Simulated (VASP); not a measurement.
# Native point defects of TlS, part 2 of 6

Wanted: a map of the native defects of TlS, all in one supercell and at one level. The start is a cell from a database of measured crystal structures.

VASP 6.6.1, plane waves and PAW; the level of theory is named at each step.

So far. Step 2 (The host at zero pressure): The run ended after 8 ionic steps, 0.016 eV below its first step, once forces and stress met EDIFFG = -0.02.

The database entry behind the starting cell is an old determination (1949), so it need not match the best structure at ambient conditions.

**3. The perfect supercell**

Level of this step: PBEsol; plane waves and PAW (Tl, S) (VASP).

System of this step: TlS. The structure is tetragonal, space group I4/mcm (No. 140). The conventional cell has a = 7.684 Å, b = 7.684 Å, c = 6.865 Å, α = 90.00°, β = 90.00°, γ = 90.00°. Nearest to Tl lie 8 S at 3.30 Å and 2 Tl at 3.43 Å. Tl has 4 S at 2.61 Å nearest. S has 6 Tl at 2.61 to 3.30 Å nearest. Farther neighbours and most contacts between anions are not listed.

The same cell, mesh and cutoff without the defect give the energy to subtract and, in a gapped host, the band edges to count from, so that most errors cancel.

Input file INCAR:

```
SYSTEM = TlS
PREC = Normal
ENCUT = 300
EDIFF = 1E-05
NELM = 120
ISMEAR = 1
SIGMA = 0.2
LREAL = Auto
ALGO = Fast
GGA = PS
LORBIT = 11
LWAVE = .FALSE.
LCHARG = .FALSE.
KPAR = 4
NCORE = 2
```

Input file POSCAR:

```
TlS
1.0
    7.6839636396      0.0000000000      0.0000000000
    0.0000000000      7.6839636396      0.0000000000
    0.0000000000      0.0000000000     13.7301027604
Tl S
16 16
Direct
    0.0000000000      0.0000000000      0.3750000000
    0.0000000000      0.0000000000      0.8750000000
    0.5000000000      0.5000000000      0.6250000000
    0.5000000000      0.5000000000      0.1250000000
    0.0000000000      0.0000000000      0.1250000000
    0.0000000000      0.0000000000      0.6250000000
    0.5000000000      0.5000000000      0.3750000000
    0.5000000000      0.5000000000      0.8750000000
    0.5000000000      0.0000000000      0.1250000000
    0.5000000000      0.0000000000      0.6250000000
    0.0000000000      0.5000000000      0.3750000000
    0.0000000000      0.5000000000      0.8750000000
    0.0000000000      0.5000000000      0.1250000000
    0.0000000000      0.5000000000      0.6250000000
    0.5000000000      0.0000000000      0.3750000000
    0.5000000000      0.0000000000      0.8750000000
    0.1815557650      0.3184442350      0.2500000000
    0.1815557650      0.3184442350      0.7500000000
    0.6815557650      0.8184442350      0.5000000000
    0.6815557650      0.8184442350      0.0000000000
    0.3184442350      0.8184442350      0.2500000000
    0.3184442350      0.8184442350      0.7500000000
    0.8184442350      0.3184442350      0.5000000000
    0.8184442350      0.3184442350      0.0000000000
    0.3184442350      0.1815557650      0.0000000000
    0.3184442350      0.1815557650      0.5000000000
    0.8184442350      0.6815557650      0.2500000000
    0.8184442350      0.6815557650      0.7500000000
    0.1815557650      0.6815557650      0.0000000000
    0.1815557650      0.6815557650      0.5000000000
    0.6815557650      0.1815557650      0.2500000000
    0.6815557650      0.1815557650      0.7500000000
```

Input file KPOINTS:

```
Automatic mesh
0
Monkhorst-Pack
3 3 2
0 0 0
```

The projector-augmented-wave data sets are Tl and S (PBE family, release 64).

Started as:

```bash
$ mpirun -np 8 vasp_std
```

Output:

```text
[banner, memory and clock lines left out]
running    8 mpi-ranks, on    1 nodes
 distrk:  each k-point on    2 cores,    4 groups
 distr:  one band on    2 cores,    1 groups

 POSCAR found type information on POSCAR TlS
 POSCAR found :  2 types and      32 ions
 [... a notice as in an earlier step ...]

 LDA part: xc-table for (Slater+PW92), standard interpolation
 POSCAR, INCAR and KPOINTS ok, starting setup
 FFT: planning ... GRIDC
 FFT: planning ... GRID_SOFT
 FFT: planning ... GRID
 WAVECAR not read
 entering main loop
       N       E                     dE             d eps       ncg     rms          rms(c)
DAV:   1     0.106290857691E+04    0.10629E+04   -0.31902E+04   534   0.829E+02
DAV:   2     0.571094842369E+02   -0.10058E+04   -0.97606E+03   659   0.197E+02
DAV:   3    -0.117334021251E+03   -0.17444E+03   -0.17172E+03   778   0.966E+01
DAV:   4    -0.122767494579E+03   -0.54335E+01   -0.53385E+01   732   0.197E+01
DAV:   5    -0.123023814371E+03   -0.25632E+00   -0.25577E+00   796   0.358E+00    0.159E+01
RMM:   6    -0.118221288924E+03    0.48025E+01   -0.94732E+00   589   0.574E+00    0.981E+00
RMM:   7    -0.118107416095E+03    0.11387E+00   -0.91359E+00   617   0.508E+00    0.443E+00
RMM:   8    -0.118157698767E+03   -0.50283E-01   -0.42667E+00   580   0.433E+00    0.233E+00
RMM:   9    -0.117871107634E+03    0.28659E+00   -0.63543E-01   587   0.219E+00    0.457E-01
RMM:  10    -0.117898564424E+03   -0.27457E-01   -0.32699E-01   683   0.998E-01    0.307E-01
RMM:  11    -0.117904015243E+03   -0.54508E-02   -0.44593E-02   786   0.448E-01    0.402E-01
RMM:  12    -0.117900065117E+03    0.39501E-02   -0.44514E-03   629   0.176E-01    0.421E-01
RMM:  13    -0.117899939363E+03    0.12575E-03   -0.18686E-03   717   0.101E-01    0.215E-01
RMM:  14    -0.117899818876E+03    0.12049E-03   -0.36502E-04   749   0.414E-02    0.192E-01
RMM:  15    -0.117899826387E+03   -0.75113E-05   -0.32902E-05   465   0.148E-02
   1 F= -.11789983E+03 E0= -.11790144E+03  d E =0.483925E-02
```

Elapsed: 17 s, on 8 MPI ranks of AMD EPYC 7R43, shared host; peak memory 1.6 GiB.

From OUTCAR (step 3):

```text
  LATTYP: Found a simple tetragonal cell.
 ALAT       =     7.6839636396
 C/A-ratio  =     1.7868516048

 Found      3 irreducible k-points:

   k-points           NKPTS =      3   k-points in BZ     NKDIM =      3   number of bands    NBANDS=     89

   dimension x,y,z NGX =    36 NGY =   36 NGZ =   60
   dimension x,y,z NGXF=    72 NGYF=   72 NGZF=  120

   ENCUT  =  300.0 eV  22.05 Ry    4.70 a.u.  10.85 10.85 19.39*2*pi/ulx,y,z

   NELECT =     144.0000    total number of electrons

 E-fermi :   4.0114

 k-point     1 :       0.0000    0.0000    0.2500
  band No.  band energies     occupation
    ...
     68       2.6302      2.00000
     69       2.6568      2.00000
     70       2.6757      2.00000
     71       3.4622      2.00072
     72       3.9222      1.67770
     73       4.3858     -0.02365
     74       4.4586     -0.00693
     75       4.5264     -0.00165
     76       4.7100     -0.00001
     77       4.7417     -0.00000
    ...

 k-point     2 :       0.3333    0.0000    0.2500
  band No.  band energies     occupation
    ...
     68       2.5184      2.00000
     69       2.6105      2.00000
     70       2.8201      2.00000
     71       3.0314      2.00000
     72       3.3141      2.00001
     73       4.4253     -0.01268
     74       4.6784     -0.00003
     75       4.7496     -0.00000
     76       4.7531     -0.00000
     77       4.8160     -0.00000
    ...

  Total       -1.7204382     -1.7204382     -1.9773536      0.0000000      0.0000000      0.0000000
  in kB       -3.4002064     -3.4002064     -3.9079638      0.0000000      0.0000000      0.0000000
  external PRESSURE =      -3.5694589 kB  Pullay stress =       0.0000000 kB

  energy-cutoff  :      300.00
  volume of cell :      810.67
      direct lattice vectors                 reciprocal lattice vectors
     7.683963640  0.000000000  0.000000000     0.130141168  0.000000000  0.000000000
     0.000000000  7.683963640  0.000000000     0.000000000  0.130141168  0.000000000
     0.000000000  0.000000000 13.730102760     0.000000000  0.000000000  0.072832667

 POSITION                                       TOTAL-FORCE (eV/Angst)
 -----------------------------------------------------------------------------------
      0.00000      0.00000      5.14879         0.000000     -0.000000      0.000000
      0.00000      0.00000     12.01384        -0.000000     -0.000000      0.000000
      3.84198      3.84198      8.58131         0.000000     -0.000000      0.000000
      3.84198      3.84198      1.71626         0.000000     -0.000000      0.000000
      0.00000      0.00000      1.71626        -0.000000     -0.000000      0.000000
      0.00000      0.00000      8.58131         0.000000     -0.000000      0.000000
      3.84198      3.84198      5.14879         0.000000     -0.000000      0.000000
      3.84198      3.84198     12.01384         0.000000      0.000000      0.000000
      3.84198      0.00000      1.71626        -0.000000      0.000000      0.000000
      3.84198      0.00000      8.58131         0.000000      0.000000      0.000000
      0.00000      3.84198      5.14879         0.000000      0.000000      0.000000
      0.00000      3.84198     12.01384        -0.000000      0.000000      0.000000
      0.00000      3.84198      1.71626         0.000000      0.000000      0.000000
      0.00000      3.84198      8.58131         0.000000     -0.000000      0.000000
      3.84198      0.00000      5.14879         0.000000     -0.000000      0.000000
      3.84198      0.00000     12.01384        -0.000000      0.000000      0.000000
      1.39507      2.44691      3.43253         0.000504     -0.000504     -0.000000
      1.39507      2.44691     10.29758         0.000504     -0.000504      0.000000
      5.23705      6.28890      6.86505         0.000504     -0.000504     -0.000000
      5.23705      6.28890      0.00000         0.000504     -0.000504      0.000000
      2.44691      6.28890      3.43253        -0.000504     -0.000504     -0.000000
      2.44691      6.28890     10.29758        -0.000504     -0.000504      0.000000
      6.28890      2.44691      6.86505        -0.000504     -0.000504     -0.000000
      6.28890      2.44691      0.00000        -0.000504     -0.000504      0.000000
      2.44691      1.39507      0.00000        -0.000504      0.000504      0.000000
      2.44691      1.39507      6.86505        -0.000504      0.000504     -0.000000
      6.28890      5.23705      3.43253        -0.000504      0.000504      0.000000
      6.28890      5.23705     10.29758        -0.000504      0.000504     -0.000000
      1.39507      5.23705      0.00000         0.000504      0.000504      0.000000
      1.39507      5.23705      6.86505         0.000504      0.000504     -0.000000
      5.23705      1.39507      3.43253         0.000504      0.000504      0.000000
      5.23705      1.39507     10.29758         0.000504      0.000504     -0.000000
 -----------------------------------------------------------------------------------
    total drift:                                0.000000      0.000000      0.000000

  FREE ENERGIE OF THE ION-ELECTRON SYSTEM (eV)
  ---------------------------------------------------
  free  energy   TOTEN  =      -117.8998263872 eV

  energy  without entropy=     -117.9046656353  energy(sigma->0) =     -117.90143947

 total charge
# of ion       s       p       d       tot
------------------------------------------
    1        1.738   0.326   0.075   2.139
    2        1.738   0.326   0.075   2.139
    3        1.738   0.326   0.075   2.139
    4        1.738   0.326   0.075   2.139
    5        1.738   0.326   0.075   2.139
    6        1.738   0.326   0.075   2.139
    7        1.738   0.326   0.075   2.139
    8        1.738   0.326   0.075   2.139
    9        1.372   0.922   0.266   2.559
   10        1.372   0.922   0.266   2.559
   11        1.372   0.922   0.266   2.559
   12        1.372   0.922   0.266   2.559
   13        1.372   0.922   0.266   2.559
   14        1.372   0.922   0.266   2.559
   15        1.372   0.922   0.266   2.559
   16        1.372   0.922   0.266   2.559
   17        1.361   2.265   0.000   3.625
   18        1.361   2.265   0.000   3.625
   19        1.361   2.265   0.000   3.625
   20        1.361   2.265   0.000   3.625
   21        1.361   2.265   0.000   3.625
   22        1.361   2.265   0.000   3.625
   23        1.361   2.265   0.000   3.625
   24        1.361   2.265   0.000   3.625
   25        1.361   2.265   0.000   3.625
   26        1.361   2.265   0.000   3.625
   27        1.361   2.265   0.000   3.625
   28        1.361   2.265   0.000   3.625
   29        1.361   2.265   0.000   3.625
   30        1.361   2.265   0.000   3.625
   31        1.361   2.265   0.000   3.625
   32        1.361   2.265   0.000   3.625
--------------------------------------------------
tot         46.657  46.209   2.725  95.591

[... 2 parts as in an earlier step ...]

[... 4 further parts left out ...]
```

Numbers from this step:

* electronic cycles: 15
* electrons: 144
* free energy (TOTEN): -117.8998 eV
* energy at zero smearing: -117.9014 eV
* Fermi energy: 4.011 eV

A spacing of under 0.3 eV between levels on this mesh is not given as a gap, since the run was smeared as a metal.

The host is treated as a metal, as its relaxation found a gap under 0.3 eV or none, and only the neutral defect is run.

(Part 2 of 6 ends here.)

[Lines on the potential files, build, host, timing and source positions are cut from VASP's logs without a mark.]

[Logs are printed without paths, hosts, clocks, repeated set-up lines and the standing remarks that a program may print on its own settings, such as how far it seeks lower states.]

[Hosts, paths, dates, database ids (printed as entryN), source tags and the programs' standing remarks are cut or masked in the printed files.]

[In band tables of VASP the shares of atoms and orbitals are scaled to a sum of 1 inside the atoms' spheres.]

[Runs that stopped without an error message from VASP are left out.]
